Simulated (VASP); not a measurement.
# MgCd3 (Fm-3m) in VASP: further runs

The runs below take MgCd3 through single point, with PBEsol.

Program: VASP 6.6.1. These are calculated values, not measurements. Logs are shortened: lines on timing, memory, paths and dates and some standing lists are left out, and cuts for length are marked.

## (1) The crystal as given

The structure is cubic, space group Fm-3m (No. 225). The conventional cell has a = 6.641 Å, b = 6.641 Å, c = 6.641 Å, α = 90.00°, β = 90.00°, γ = 90.00°. Around Mg (site symmetry m-3m) lie 8 Cd at 2.88 Å. Around Cd (site symmetry m-3m) lie 8 Cd at 2.88 Å. Cd (site symmetry -43m) is surrounded by 4 Mg at 2.88 Å and 4 Cd at 2.88 Å.

The cell comes from a database or a generator and needn't be the stable form of this composition.

## (2) Single point, PBEsol

File INCAR:

```
SYSTEM = MgCd3
PREC     = Accurate       ! precision mode
ENCUT    = 520            ! plane-wave cutoff, eV
EDIFF    = 1E-7           ! SCF threshold, eV
ISMEAR   = 1              ! smearing method
SIGMA    = 0.1            ! smearing width, eV
LREAL    = .FALSE.        ! projectors in reciprocal space
LASPH    = .TRUE.         ! aspherical terms in the spheres
NELM     = 80             ! most SCF steps
ALGO     = Normal         ! electronic algorithm
ISIF     = 2              ! what is computed and relaxed
LWAVE    = .FALSE.        ! write WAVECAR
LCHARG   = .FALSE.        ! write CHGCAR
GGA      = PS             ! functional
NBANDS   = 27             ! bands
```

File KPOINTS:

```
regular mesh
0
G
  5 5 5
  0 0 0
```

File POSCAR:

```
MgCd3
1.0
    0.0000000000      3.3205266553      3.3205266553
    3.3205266553      0.0000000000      3.3205266553
    3.3205266553      3.3205266553      0.0000000000
Mg Cd
1 3
Direct
    0.5000000000      0.5000000000      0.5000000000
    0.0000000000      0.0000000000      0.0000000000
    0.2500000000      0.2500000000      0.2500000000
    0.7500000000      0.7500000000      0.7500000000
```

Potentials or basis: VASP PAW PBE potentials, release 64 (Mg, Cd).

Started as:

```bash
cat potpaw_PBE.64/Mg/POTCAR potpaw_PBE.64/Cd/POTCAR > POTCAR
mpirun -np 1 vasp_std > vasp.out
```

OUTCAR:

```text
SYSTEM = MgCd3
   PREC = Accurate
   ENCUT = 520
   EDIFF = 1E-7
   ISMEAR = 1
   LREAL = .FALSE.
   LASPH = .TRUE.
   NELM = 80
   ISIF = 2
   GGA = PS

 ion  position               nearest neighbor table
   1  0.500  0.500  0.500-   3 2.88   3 2.88   3 2.88   3 2.88   4 2.88   4 2.88   4 2.88   4 2.88
                             2 3.32   2 3.32   2 3.32   2 3.32   2 3.32   2 3.32
   2  0.000  0.000  0.000-   4 2.88   4 2.88   4 2.88   3 2.88   4 2.88   3 2.88   3 2.88   3 2.88
                             1 3.32   1 3.32   1 3.32   1 3.32   1 3.32   1 3.32
   3  0.250  0.250  0.250-   2 2.88   2 2.88   2 2.88   1 2.88   2 2.88   1 2.88   1 2.88   1 2.88
                             4 3.32   4 3.32   4 3.32   4 3.32   4 3.32   4 3.32
   4  0.750  0.750  0.750-   1 2.88   1 2.88   1 2.88   1 2.88   2 2.88   2 2.88   2 2.88   2 2.88
                             3 3.32   3 3.32   3 3.32   3 3.32   3 3.32   3 3.32

  LATTYP: Found a face centered cubic cell.
 ALAT       =     6.6410533106

  Lattice vectors:

 A1 = (   0.0000000000,   3.3205266553,   3.3205266553)
 A2 = (   3.3205266553,   0.0000000000,   3.3205266553)
 A3 = (   3.3205266553,   3.3205266553,   0.0000000000)

Analysis of symmetry for initial positions (statically):
=====================================================================
 Subroutine PRICEL returns:
 Original cell was already a primitive cell.

 Routine SETGRP: Setting up the symmetry group for a
 face centered cubic supercell.

 Subroutine GETGRP returns: Found 48 space group operations
 (whereof 48 operations were pure point group operations)
 out of a pool of 48 trial point group operations.

The static configuration has the point symmetry O_h .

Analysis of symmetry for dynamics (positions and initial velocities):
=====================================================================
 Subroutine PRICEL returns:
 Original cell was already a primitive cell.

 Routine SETGRP: Setting up the symmetry group for a
 face centered cubic supercell.

 Subroutine GETGRP returns: Found 48 space group operations
 (whereof 48 operations were pure point group operations)
 out of a pool of 48 trial point group operations.

The dynamic configuration has the point symmetry O_h .

 Subroutine INISYM returns: Found 48 space group operations
 (whereof 48 operations are pure point group operations),
 and found     1 'primitive' translations

----------------------------------------------------------------------------------------

[... 82 lines left out ...]
   LREAL  =      F    real-space projection
   EDIFFG = 0.1E-05   stopping-criterion for IOM
   NSW    =      0    number of steps for IOM
   IBRION =     -1    ionic relax: 0-MD 1-quasi-New 2-CG
   NFREE  =      0    steps in history (QN), initial steepest desc. (CG)
   ISIF   =      2    stress and relaxation
   ISYM   =      2    0-nonsym 1-usesym 2-fastsym
   POTIM  = 0.5000    time-step for ionic-motion
   TEBEG  =    0.0;   TEEND  =   0.0 temperature during run
   PSTRESS=    0.0 pullay stress
   NELECT =      38.0000    total number of electrons
   NUPDOWN=      -1.0000    fix difference up-down
   EMIN   =  10.00;   EMAX   =-10.00  energy-range for DOS
   EFERMI =   0.00;   METHOD = LEGACY
   ISMEAR =     1;   SIGMA  =   0.10  broadening in eV -4-tet -1-fermi 0-gaus
   EFERMI_NEDOS =   21; number of points for ismear=-14 and -15
   IALGO  =     38    algorithm
   IMIX   =      4    mixing-type and parameters
     AMIX     =   0.40;   BMIX     =  1.00
     AMIX_MAG =   1.60;   BMIX_MAG =  1.00
  volume/ion in A,a.u.               =      18.31       123.53
  Fermi-wavevector in a.u.,A,eV,Ry     =   1.315585  2.486096 23.548488  1.730765
  Thomas-Fermi vector in A             =   2.445758
   LORBIT       =      0    0 simple, 1 ext, 2 COOP (PROOUT), +10 PAW based schemes
   GGA     = PS    functional components
   LHFCALC =     F    Hartree Fock is set to
   AEXX    =    0.0000 exact exchange contribution
   IVDW    =     0    specifies the selected vdW correction
   LEPSILON=     F    determine dielectric tensor
   LRPA    =     F    only Hartree local field effects (RPA)
 non-spin polarized calculation
 Methfessel and Paxton  Order N= 1 SIGMA  =   0.10
  energy-cutoff  :      520.00
  volume of cell :       73.22
 maximum number of plane-waves:      1989
   NGX = 17   NGY = 17   NGZ = 17

 number of electron      38.0000014 magnetization

 Free energy of the ion-electron system (eV)
  ---------------------------------------------------
  ext. energy  EPLUGINS =         0.00000000
  ---------------------------------------------------
  free energy    TOTEN  =        -5.12544796 eV

  energy without entropy =       -5.12583892  energy(sigma->0) =       -5.12557828

 E-fermi :   4.1959     XC(G=0): -11.4186

 val. band max:        4.1296733123   @ k =   0.2000   0.2000   0.0000
 cond. band min:       4.4377253878   @ k =   0.4000   0.4000   0.0000
 fundamental gap:      0.3080520755
 Fermi energy:         4.1959007271

 k-point     1 :       0.0000    0.0000    0.0000
  band No.  band energies     occupation
      1      -6.0439      2.00000
      2      -6.0439      2.00000
      3      -5.6952      2.00000
      4      -5.6362      2.00000
      5      -5.6362      2.00000
      6      -5.6362      2.00000
[... 289 lines left out ...]
     26      12.0148      0.00000
     27      13.3899      0.00000

------------------------ aborting loop because EDIFF is reached ----------------------------------------

  FORCE on cell =-STRESS in cart. coord.  units (eV):
  Direction    XX          YY          ZZ          XY          YZ          ZX
  --------------------------------------------------------------------------------------
  -------------------------------------------------------------------------------------
  Total        4.7222607      4.7222607      4.7222607      0.0000000      0.0000000     -0.0000000
  in kB      103.3260030    103.3260030    103.3260030      0.0000000      0.0000000     -0.0000000
  external PRESSURE =     103.3260030 kB  Pullay stress =       0.0000000 kB

 VOLUME and BASIS-vectors are now :
 -----------------------------------------------------------------------------
  energy-cutoff  :      520.00
  volume of cell :       73.22
      direct lattice vectors                 reciprocal lattice vectors
     0.000000000  3.320526655  3.320526655    -0.150578523  0.150578523  0.150578523
     3.320526655  0.000000000  3.320526655     0.150578523 -0.150578523  0.150578523
     3.320526655  3.320526655  0.000000000     0.150578523  0.150578523 -0.150578523

 POSITION                                       TOTAL-FORCE (eV/Angst)
 -----------------------------------------------------------------------------------
      3.32053      3.32053      3.32053         0.000000      0.000000      0.000000
      0.00000      0.00000      0.00000         0.000000      0.000000      0.000000
      1.66026      1.66026      1.66026        -0.000000     -0.000000     -0.000000
      4.98079      4.98079      4.98079        -0.000000      0.000000      0.000000
 -----------------------------------------------------------------------------------
    total drift:                                0.000000      0.000000      0.000000

  FREE ENERGIE OF THE ION-ELECTRON SYSTEM (eV)
  ---------------------------------------------------
  free  energy   TOTEN  =        -5.1254479617 eV

  energy  without entropy=       -5.1258389177  energy(sigma->0) =       -5.12557828
```

It took 17 s on 1 thread of Intel Xeon Platinum 8375C at 2.90GHz (Ice Lake), shared host; peak memory 0.21 GiB.

What came out:

```yaml
Free_energy: -5.1254 eV
Pressure: 10.3 GPa
Band_gap_on_the_k_mesh: none (metal or under the smearing width)
```

Caveat: the PAW data sets were made with another functional, which shifts forces and pressure a little.

## (3) Single point, PBEsol

This run uses another cell than the first one, of 19.33 Å³/atom, 1.056 times its volume.

File INCAR:

```
ALGO = Normal ; EDIFF = 1E-6
ENCUT = 520 ; GGA = PS
ISIF = 2 ; ISMEAR = 1
LASPH = T ; LCHARG = F
LREAL = F ; LWAVE = F
NBANDS = 27 ; NELM = 100
PREC = Accurate ; SIGMA = 0.1
```

File KPOINTS:

```
k-points
0
Gamma
  5 5 5
```

File POSCAR:

```
MgCd3
1.0
    0.0000000000      3.3813167185      3.3813167185
    3.3813167185      0.0000000000      3.3813167185
    3.3813167185      3.3813167185      0.0000000000
Mg Cd
1 3
Direct
    0.5000000000      0.5000000000      0.5000000000
    0.0000000000      0.0000000000      0.0000000000
    0.2500000000      0.2500000000      0.2500000000
    0.7500000000      0.7500000000      0.7500000000
```

Potentials or basis: VASP PAW PBE potentials, release 64 (Mg, Cd).

Started as:

```bash
cat potpaw_PBE.64/Mg/POTCAR potpaw_PBE.64/Cd/POTCAR > POTCAR
mpirun -np 1 vasp_std > vasp.out
```

It took 14 s on 1 thread of Intel Xeon Platinum 8375C at 2.90GHz (Ice Lake), shared host; peak memory 0.2 GiB.

It converged, with:

| Quantity | Value |
| --- | --- |
| Free energy | -5.3214 eV |
| Pressure | 5.2 GPa |
| Band gap on the k mesh | none (metal or under the smearing width) |

Levels at points of the mesh, in eV from the Fermi level:
```csv
k point,band 16,band 17,band 18,band 19,band 20,band 21,band 22,band 23
"(0.00, 0.00, 0.00)",-8.66,1.46,1.46,1.46,1.59,2.45,2.54,2.54
```

Caveat: the PAW data sets were made with another functional, which shifts forces and pressure a little.

(Part 1 of 3 ends here.)
